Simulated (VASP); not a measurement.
# C (Graphite): the relaxed cell at several levels, part 2 of 3

Aim: relax C (Graphite) at several levels and hold each cell against experiment. LASPH is on for some levels and off for others; the table marks which. The start is a cell from a database of measured crystal structures.

VASP 6.6.1, plane waves and PAW; the level of theory is named at each step.

So far. Step 2 (Relaxation with LDA): It ends with forces that vanish by symmetry and a pressure of 0.06 GPa. The volume lies -2.7 % from that of the database's start, which holds the thermal and zero-point expansion of its experiment. The conventional cell has a = 2.449 and c = 6.555 Å.

The database entry behind the starting cell differs from later determinations by our own check (0.1 to 0.3 % short, probably kX units), so it need not match the best structure at ambient conditions.

### 3. Relaxation with PBEsol

This step: PBEsol; plane waves and PAW (C) (VASP 6.6.1).

PBEsol restores the gradient expansion of exchange and is tuned for the cells of solids.

File INCAR:

```
SYSTEM = C
PREC = Accurate
ENCUT = 560
EDIFF = 1E-06
NELM = 100
ISMEAR = -1
SIGMA = 0.05
LREAL = .FALSE.
ALGO = Normal
GGA = PS
NBANDS = 14
LORBIT = 11
LWAVE = .FALSE.
LCHARG = .FALSE.
KPAR = 4
IBRION = 2
NSW = 60
ISIF = 3
EDIFFG = -0.01
```

File POSCAR:

```
C
1.0
    2.4560000000      0.0000000000      0.0000000000
   -1.2280000000      2.1269583917      0.0000000000
    0.0000000000      0.0000000000      6.6960000000
C
4
Direct
    0.0000000000      0.0000000000      0.7500000000
    0.0000000000      0.0000000000      0.2500000000
    0.3333333333      0.6666666667      0.7500000000
    0.6666666667      0.3333333333      0.2500000000
```

File KPOINTS:

```
Automatic mesh
0
Gamma
9 9 3
0 0 0
```

PAW data sets: C (PBE family, release 64).

On the command line:

```console
mpirun -np 4 vasp_std
```

What it wrote:

```text
[banner, memory and clock lines left out]
running    4 mpi-ranks, on    1 nodes
 distrk:  each k-point on    1 cores,    4 groups
 distr:  one band on    1 cores,    1 groups

 POSCAR found type information on POSCAR C
 POSCAR found :  1 types and       4 ions
 [... a notice as in an earlier step ...]

 LDA part: xc-table for (Slater+PW92), standard interpolation
 POSCAR, INCAR and KPOINTS ok, starting setup
 FFT: planning ... GRIDC
 FFT: planning ... GRID_SOFT
 FFT: planning ... GRID
 WAVECAR not read
 entering main loop
       N       E                     dE             d eps       ncg     rms          rms(c)
DAV:   1     0.467097453495E+02    0.46710E+02   -0.85264E+03   672   0.112E+03
DAV:   2    -0.372192367221E+02   -0.83929E+02   -0.74403E+02   880   0.218E+02
DAV:   3    -0.409181209970E+02   -0.36989E+01   -0.36688E+01   906   0.450E+01
DAV:   4    -0.409574272848E+02   -0.39306E-01   -0.39290E-01   816   0.535E+00
DAV:   5    -0.409582288981E+02   -0.80161E-03   -0.80090E-03   906   0.716E-01    0.909E+00
DAV:   6    -0.391248773188E+02    0.18334E+01   -0.14394E+00   756   0.799E+00    0.526E+00
DAV:   7    -0.385455503870E+02    0.57933E+00   -0.16729E+00   786   0.874E+00    0.137E+00
DAV:   8    -0.385499098625E+02   -0.43595E-02   -0.65344E-02   774   0.170E+00    0.273E-01
DAV:   9    -0.385488859355E+02    0.10239E-02   -0.21379E-03   870   0.338E-01    0.858E-02
DAV:  10    -0.385490168414E+02   -0.13091E-03   -0.41916E-04   762   0.143E-01    0.585E-02
DAV:  11    -0.385490103455E+02    0.64959E-05   -0.23720E-05   886   0.357E-02    0.380E-03
DAV:  12    -0.385490110840E+02   -0.73850E-06   -0.84884E-07   714   0.692E-03
   1 F= -.38549011E+02 E0= -.38547307E+02  d E =-.385490E+02
 curvature:   0.00 expect dE= 0.000E+00 dE for cont linesearch  0.000E+00
 trial: gam= 0.00000 g(F)=  0.468E-45 g(S)=  0.770E-02 ort = 0.000E+00 (trialstep = 0.100E+01)
 search vector abs. value=  0.770E-02
 bond charge predicted
       N       E                     dE             d eps       ncg     rms          rms(c)
DAV:   1    -0.385466409196E+02    0.23694E-02   -0.14086E-01   720   0.354E+00    0.323E-01
DAV:   2    -0.385455565003E+02    0.10844E-02   -0.21016E-03   858   0.357E-01    0.199E-01
DAV:   3    -0.385450099957E+02    0.54650E-03   -0.86481E-04   720   0.214E-01    0.341E-02
DAV:   4    -0.385450036839E+02    0.63118E-05   -0.19554E-05   852   0.329E-02    0.207E-02
DAV:   5    -0.385449987322E+02    0.49517E-05   -0.67507E-06   810   0.189E-02    0.273E-03
DAV:   6    -0.385449987046E+02    0.27604E-07   -0.22893E-07   474   0.343E-03
   2 F= -.38544999E+02 E0= -.38543293E+02  d E =0.401238E-02
[...]
3 F= -.38550264E+02 E0= -.38548559E+02  d E =-.125307E-02
[...]
4 F= -.38550807E+02 E0= -.38549100E+02  d E =-.542591E-03
[...]
5 F= -.38552212E+02 E0= -.38550498E+02  d E =-.194799E-02
[...]
6 F= -.38554146E+02 E0= -.38552416E+02  d E =-.388212E-02
 curvature:  -5.22 expect dE=-0.671E-03 dE for cont linesearch -0.485E-03
 ZBRENT: increasing intervall
 opt :  19.0406  next Energy=   -38.554511 (dE=-0.425E-02)
 bond charge predicted
       N       E                     dE             d eps       ncg     rms          rms(c)
DAV:   1    -0.386841180623E+02   -0.12997E+00   -0.39929E+00   672   0.148E+01    0.138E+00
DAV:   2    -0.385945224604E+02    0.89596E-01   -0.12300E-01   720   0.248E+00    0.770E-01
DAV:   3    -0.385554189348E+02    0.39104E-01   -0.11145E-01   720   0.220E+00    0.227E-01
DAV:   4    -0.385555959332E+02   -0.17700E-03   -0.38332E-03   762   0.425E-01    0.218E-01
DAV:   5    -0.385553108801E+02    0.28505E-03   -0.43353E-04   786   0.167E-01    0.710E-02
DAV:   6    -0.385554016750E+02   -0.90795E-04   -0.81723E-04   746   0.225E-01    0.108E-01
DAV:   7    -0.385553022024E+02    0.99473E-04   -0.22149E-04   738   0.107E-01    0.468E-03
DAV:   8    -0.385553039568E+02   -0.17545E-05   -0.11682E-05   792   0.257E-02    0.159E-02
DAV:   9    -0.385553039190E+02    0.37815E-07   -0.11790E-06   602   0.849E-03
   7 F= -.38555304E+02 E0= -.38553530E+02  d E =-.503976E-02
 curvature:  -3.92 expect dE=-0.142E-03 dE for cont linesearch -0.262E-04
 trial: gam= 0.09249 g(F)=  0.333E-45 g(S)=  0.361E-04 ort =-0.686E-04 (trialstep = 0.450E+01)
 search vector abs. value=  0.295E-04
 reached required accuracy - stopping structural energy minimisation
```

Wall time 8.6 s (4 MPI ranks of Intel Xeon 6975P-C (Granite Rapids), shared host); peak memory 0.58 GiB.

Parts of OUTCAR (step 3):

```text
 Found     24 irreducible k-points:

   NELECT =      16.0000    total number of electrons

 E-fermi :   4.1622

 k-point     1 :       0.0000    0.0000    0.0000
  band No.  band energies     occupation
    ...
      4      -2.7008      2.00000
      5       1.1980      2.00000
      6       1.1980      2.00000
      7       1.2086      2.00000
      8       1.2086      2.00000
      9       7.8375      0.00000
     10      12.5079      0.00000
     11      12.5079      0.00000
     12      12.5407      0.00000
     13      12.5407      0.00000
    ...

 k-point     2 :       0.1111   -0.0000    0.0000
  band No.  band energies     occupation
    ...
      4      -2.3617      2.00000
      5       0.0719      2.00000
      6       0.0979      2.00000
      7       0.6138      2.00000
      8       0.6332      2.00000
      9       8.2025      0.00000
     10      12.5581      0.00000
     11      12.6359      0.00000
     12      13.6215      0.00000
     13      13.7238      0.00000
    ...

  Total       -0.0349847     -0.0349847     -0.0234342      0.0000000     -0.0000000      0.0000000
  in kB       -1.5102189     -1.5102189     -1.0116051      0.0000000     -0.0000000      0.0000000
  external PRESSURE =      -1.3440143 kB  Pullay stress =       0.0000000 kB

  energy-cutoff  :      560.00
  volume of cell :       37.11
      direct lattice vectors                 reciprocal lattice vectors
     2.461492695  0.000000000  0.000000000     0.406257553  0.234552908  0.000000000
    -1.230746347  2.131715205  0.000000000    -0.000000000  0.469105816  0.000000000
    -0.000000000 -0.000000000  7.073290697     0.000000000 -0.000000000  0.141376912

 POSITION                                       TOTAL-FORCE (eV/Angst)
 -----------------------------------------------------------------------------------
      0.00000     -0.00000      5.30497        -0.000000      0.000000     -0.000000
     -0.00000     -0.00000      1.76832         0.000000     -0.000000     -0.000000
     -0.00000      1.42114      5.30497        -0.000000      0.000000      0.000000
      1.23075      0.71057      1.76832         0.000000     -0.000000     -0.000000
 -----------------------------------------------------------------------------------
    total drift:                                0.000000     -0.000000     -0.000000

  FREE ENERGIE OF THE ION-ELECTRON SYSTEM (eV)
  ---------------------------------------------------
  free  energy   TOTEN  =       -38.5553039190 eV

  energy  without entropy=      -38.5517554542  energy(sigma->0) =      -38.55352969

 total charge
# of ion       s       p       d       tot
------------------------------------------
    1        0.860   1.786   0.000   2.645
    2        0.860   1.786   0.000   2.645
    3        0.859   1.788   0.000   2.647
    4        0.859   1.788   0.000   2.647
--------------------------------------------------
tot          3.438   7.148   0.000  10.585

[... 9 parts as in an earlier step ...]

[... 5 further parts left out ...]
```

The bonds form layers, held to each other by dispersion, which PBEsol lacks, so the spacing between them is unreliable. The PAW data sets were made with PBE, which is usual practice but a small mismatch for other functionals.

Relaxation path:

```
step  energy less that of the first step (eV)  largest force (eV/Å)  pressure (GPa)  volume (Å³)
   1                                   0.0000                0.0000            1.99        34.98
   2                                   0.0040                0.0000           -3.39        35.53
   3                                  -0.0013                0.0000            0.20        35.16
   4                                  -0.0018                0.0000            0.19        35.25
   5                                  -0.0032                0.0000            0.12        35.51
   6                                  -0.0051                0.0000            0.02        36.05
   7                                  -0.0063                0.0000           -0.13        37.11
```

```
conventional cell, symmetrised  before  after  change
                         a (Å)   2.456  2.461  +0.2 %
                         b (Å)   2.456  2.461  +0.2 %
                         c (Å)   6.696  7.073  +5.6 %
              volume (Å³/atom)    8.74   9.28  +6.1 %
```

The relaxed structure:

```
C
1.0
     2.46149    0.00000    0.00000
    -1.23075    2.13172    0.00000
     0.00000    0.00000    7.07329
C
4
Cartesian
  0.0000 0.0000 5.3050
  0.0000 0.0000 1.7683
  0.0000 1.4211 5.3050
  1.2307 0.7106 1.7683
```

This step gave:

```yaml
free_energy_toten: -38.56 eV
energy_at_zero_smearing: -38.55 eV
fermi_energy: 4.162 eV
pressure: -0.1344 GPa
scf_cycles_over_all_ionic_steps: 54
```

It ends at 9.279 Å³/atom, +6.1 % from the start, with -0.13 GPa left. The conventional cell has a = 2.461 and c = 7.073 Å.

### 4. Relaxation with PBE

This step: PBE; plane waves and PAW (C) (VASP 6.6.1).

PBE, the usual starting point, adds the gradient of the density.

INCAR: that of step 3 with these lines changed.

```diff
@@ -9,3 +9,3 @@
 ALGO = Normal
-GGA = PS
+GGA = PE
 NBANDS = 14
```

POSCAR is that of step 3.

KPOINTS is that of step 3.

On the command line:

```console
mpirun -np 4 vasp_std
```

What it wrote:

```text
[banner, memory and clock lines left out]
running    4 mpi-ranks, on    1 nodes
[...]
LDA part: xc-table for (Slater+PW92), standard interpolation
 POSCAR, INCAR and KPOINTS ok, starting setup
[...]
entering main loop
       N       E                     dE             d eps       ncg     rms          rms(c)
DAV:   1     0.488910002678E+02    0.48891E+02   -0.85494E+03   672   0.112E+03
DAV:   2    -0.354988674928E+02   -0.84390E+02   -0.74884E+02   874   0.219E+02
DAV:   3    -0.392246984392E+02   -0.37258E+01   -0.36948E+01   912   0.452E+01
DAV:   4    -0.392648347865E+02   -0.40136E-01   -0.40120E-01   828   0.544E+00
[...]
DAV:  10    -0.368184310630E+02   -0.20354E-03   -0.47723E-04   774   0.160E-01    0.607E-02
DAV:  11    -0.368184236468E+02    0.74162E-05   -0.18000E-05   914   0.313E-02    0.566E-03
DAV:  12    -0.368184241872E+02   -0.54039E-06   -0.75471E-07   664   0.729E-03
   1 F= -.36818424E+02 E0= -.36816715E+02  d E =-.368184E+02
[... from here on, the cycles between the ionic steps are left out ...]
   2 F= -.36800600E+02 E0= -.36798886E+02  d E =0.178241E-01
   3 F= -.36826085E+02 E0= -.36824374E+02  d E =-.766102E-02
   4 F= -.36831545E+02 E0= -.36829826E+02  d E =-.546017E-02
   5 F= -.36844813E+02 E0= -.36843064E+02  d E =-.187276E-01
   6 F= -.36860745E+02 E0= -.36858893E+02  d E =-.346602E-01
   7 F= -.36863094E+02 E0= -.36860800E+02  d E =-.370083E-01
   8 F= -.36866439E+02 E0= -.36864403E+02  d E =-.403536E-01
   9 F= -.36866530E+02 E0= -.36864458E+02  d E =-.404453E-01
  10 F= -.36866510E+02 E0= -.36864458E+02  d E =-.404246E-01
  11 F= -.36865169E+02 E0= -.36863119E+02  d E =0.134106E-02
  12 F= -.36866524E+02 E0= -.36864473E+02  d E =-.142907E-04
[...]
reached required accuracy - stopping structural energy minimisation
```

Run time: 14 s. Hardware: 4 MPI ranks; peak memory 0.59 GiB.

From OUTCAR (step 4):

```text
  Total       -0.0199539     -0.0199539      0.0002392     -0.0000000      0.0000000      0.0000000
  in kB       -0.7937047     -0.7937047      0.0095166     -0.0000000      0.0000000      0.0000000
  external PRESSURE =      -0.5259643 kB  Pullay stress =       0.0000000 kB

 POSITION                                       TOTAL-FORCE (eV/Angst)
 -----------------------------------------------------------------------------------
      0.00000     -0.00000      5.72556         0.000000      0.000000      0.000000
      0.00000     -0.00000      1.90852         0.000000     -0.000000      0.000000
     -0.00000      1.42507      5.72556         0.000000      0.000000      0.000000
      1.23415      0.71253      1.90852        -0.000000     -0.000000     -0.000000
 -----------------------------------------------------------------------------------
    total drift:                                0.000000     -0.000000     -0.000000

  FREE ENERGIE OF THE ION-ELECTRON SYSTEM (eV)
  ---------------------------------------------------
  free  energy   TOTEN  =       -36.8665241264 eV

  energy  without entropy=      -36.8624225470  energy(sigma->0) =      -36.86447334

[... 2 parts as in an earlier step ...]

[... 2 further parts left out ...]
[key lines of the parts left out:]
E-fermi :   3.5868
```

The bonds form layers, held to each other by dispersion, which PBE lacks, so the spacing between them is unreliable. After so large a change of volume the plane waves of the start cell no longer fit, so the final stress carries a basis-set error.

Relaxation path:

```
step  energy less that of the first step (eV)  largest force (eV/Å)  pressure (GPa)  volume (Å³)
   1                                   0.0000                0.0000            4.91        34.98
   2                                   0.0178                0.0000           -7.16        36.35
   3                                  -0.0077                0.0000            0.43        35.46
   4                                  -0.0131                0.0000            0.36        35.76
   5                                  -0.0264                0.0000            0.20        36.64
   6                                  -0.0423                0.0000           -0.02        38.42
   7                                  -0.0447                0.0000           -0.45        41.97
   8                                  -0.0480                0.0000           -0.16        40.18
   9                                  -0.0481                0.0000           -0.29        40.47
  10                                  -0.0481                0.0000           -0.07        40.30
  11                                  -0.0467                0.0000            1.65        40.07
  12                                  -0.0481                0.0000           -0.05        40.28
```

```
     cell as run  before  after   change
           a (Å)   2.456  2.468   +0.5 %
           b (Å)   2.456  2.468   +0.5 %
           c (Å)   6.696  7.634  +14.0 %
volume (Å³/atom)    8.74  10.07  +15.2 %
```

The relaxed structure:

```xyz
4
Lattice="2.4683 0.0000 0.0000 -1.2341 2.1376 0.0000 0.0000 0.0000 7.6341" Properties=species:S:1:pos:R:3 pbc="T T T"
C     0.0000    0.0000    5.7256
C     0.0000    0.0000    1.9085
C     0.0000    1.4251    5.7256
C     1.2341    0.7125    1.9085
```

It ends at 10.07 Å³/atom, +15.2 % from the start, with -0.05 GPa left. The conventional cell has a = 2.468 and c = 7.634 Å. That is far more than a functional's usual error.

### 5. Relaxation with r2SCAN

This step: r2SCAN; plane waves and PAW (C) (VASP 6.6.1).

r2SCAN adds the kinetic-energy density, costs more than a GGA and is run with LASPH.

INCAR: that of step 4 with these lines changed.

```diff
@@ -9,3 +9,4 @@
 ALGO = Normal
-GGA = PE
+METAGGA = R2SCAN
+LASPH = .TRUE.
 NBANDS = 14
```

POSCAR is that of step 4.

KPOINTS is that of step 4.

On the command line:

```console
mpirun -np 4 vasp_std
```

What it wrote:

```text
[banner, memory and clock lines left out]
running    4 mpi-ranks, on    1 nodes
[...]
[... a notice as in an earlier step ...]

 LDA part: xc-table for (None), standard interpolation
 POSCAR, INCAR and KPOINTS ok, starting setup
[...]
entering main loop
       N       E                     dE             d eps       ncg     rms          rms(c)
DAV:   1     0.437900444085E+02    0.43790E+02   -0.87156E+03   672   0.115E+03
DAV:   2    -0.417811885158E+02   -0.85571E+02   -0.75932E+02   894   0.222E+02
DAV:   3    -0.454464638101E+02   -0.36653E+01   -0.36309E+01   882   0.450E+01
DAV:   4    -0.454827633744E+02   -0.36300E-01   -0.36263E-01   828   0.517E+00
[...]
DAV:  10    -0.397309959104E+02   -0.42127E-04   -0.25992E-05   890   0.455E-02    0.282E-02
DAV:  11    -0.397310059763E+02   -0.10066E-04   -0.47561E-06   756   0.196E-02    0.124E-03
DAV:  12    -0.397310060662E+02   -0.89861E-07   -0.13335E-07   678   0.299E-03
   1 F= -.39731006E+02 E0= -.39729303E+02  d E =-.397310E+02
[... from here on, the cycles between the ionic steps are left out ...]
   2 F= -.39731284E+02 E0= -.39729578E+02  d E =-.277862E-03
   3 F= -.39731413E+02 E0= -.39729709E+02  d E =-.407421E-03
   4 F= -.39731974E+02 E0= -.39730267E+02  d E =-.560455E-03
   5 F= -.39733346E+02 E0= -.39731633E+02  d E =-.193270E-02
   6 F= -.39734849E+02 E0= -.39733121E+02  d E =-.343528E-02
   7 F= -.39733893E+02 E0= -.39732128E+02  d E =-.247999E-02
   8 F= -.39735051E+02 E0= -.39733312E+02  d E =-.363774E-02
   9 F= -.39735064E+02 E0= -.39733327E+02  d E =-.365048E-02
  10 F= -.39735058E+02 E0= -.39733323E+02  d E =-.364488E-02
  11 F= -.39735064E+02 E0= -.39733328E+02  d E =-.365084E-02
  12 F= -.39734872E+02 E0= -.39733133E+02  d E =0.192504E-03
  13 F= -.39735082E+02 E0= -.39733345E+02  d E =-.177100E-04
[...]
reached required accuracy - stopping structural energy minimisation
```

The job ended after 52 s (4 MPI ranks; peak memory 0.59 GiB; 3.3 min of CPU time).

OUTCAR, selected parts (step 5):

```text
  Total        0.0033609      0.0033609     -0.0003609      0.0000000     -0.0000000      0.0000000
  in kB        0.1485152      0.1485152     -0.0159458      0.0000000     -0.0000000      0.0000000
  external PRESSURE =       0.0936948 kB  Pullay stress =       0.0000000 kB

 POSITION                                       TOTAL-FORCE (eV/Angst)
 -----------------------------------------------------------------------------------
      0.00000      0.00000      5.19829         0.000000     -0.000000      0.000000
      0.00000      0.00000      1.73276        -0.000000      0.000000      0.000000
     -0.00000      1.41896      5.19829         0.000000      0.000000     -0.000000
      1.22886      0.70948      1.73276        -0.000000     -0.000000      0.000000
 -----------------------------------------------------------------------------------
    total drift:                                0.000000     -0.000000     -0.000000

  FREE ENERGIE OF THE ION-ELECTRON SYSTEM (eV)
  ---------------------------------------------------
  free  energy   TOTEN  =       -39.7350820364 eV

  energy  without entropy=      -39.7316086450  energy(sigma->0) =      -39.73334534

[... 2 parts as in an earlier step ...]

[... 2 further parts left out ...]
[key lines of the parts left out:]
E-fermi :   4.3874
```

The bonds form layers, held to each other by dispersion, which r2SCAN holds only at short range, so the spacing between them may come out too wide.

Step by step:

```
step  energy less that of the first step (eV)  largest force (eV/Å)  pressure (GPa)  volume (Å³)
   1                                   0.0000                0.0000            0.84        34.98
   2                                  -0.0003                0.0000           -0.76        35.21
   3                                  -0.0004                0.0000           -0.18        35.13
   4                                  -0.0010                0.0000           -0.15        35.21
   5                                  -0.0023                0.0000           -0.07        35.46
   6                                  -0.0038                0.0000            0.12        35.95
   7                                  -0.0029                0.0000            0.51        36.94
   8                                  -0.0040                0.0000            0.25        36.31
   9                                  -0.0041                0.0000            0.22        36.24
  10                                  -0.0041                0.0000            0.23        36.19
  11                                  -0.0041                0.0000            0.19        36.22
  12                                  -0.0039                0.0000           -0.70        36.39
  13                                  -0.0041                0.0000            0.01        36.26
```

```
conventional cell, symmetrised  before  after  change
                         a (Å)   2.456  2.458  +0.1 %
                         b (Å)   2.456  2.458  +0.1 %
                         c (Å)   6.696  6.931  +3.5 %
              volume (Å³/atom)    8.74   9.06  +3.7 %
```

Final coordinates:

```xyz
4
Lattice="2.4577 0.0000 0.0000 -1.2289 2.1284 0.0000 0.0000 0.0000 6.9311" Properties=species:S:1:pos:R:3 pbc="T T T"
C     0.0000    0.0000    5.1983
C     0.0000    0.0000    1.7328
C     0.0000    1.4190    5.1983
C     1.2289    0.7095    1.7328
```

It ends at 9.064 Å³/atom, +3.7 % from the start, with 0.01 GPa left. The conventional cell has a = 2.458 and c = 6.931 Å.

(Part 2 of 3 ends here.)

[Lines on the potential files, build, host, timing and source positions are cut from VASP's logs without a mark.]

[Logs are printed without paths, hosts, clocks, repeated set-up lines and the standing remarks that a program may print on its own settings, such as how far it seeks lower states.]

[Hosts, paths, dates, database ids (printed as entryN), source tags and the programs' standing remarks are cut or masked in the printed files.]

[A measured line is paired with the nearest computed mode of its activity, which favours agreement.]

[In band tables of VASP the shares of atoms and orbitals are scaled to a sum of 1 inside the atoms' spheres.]
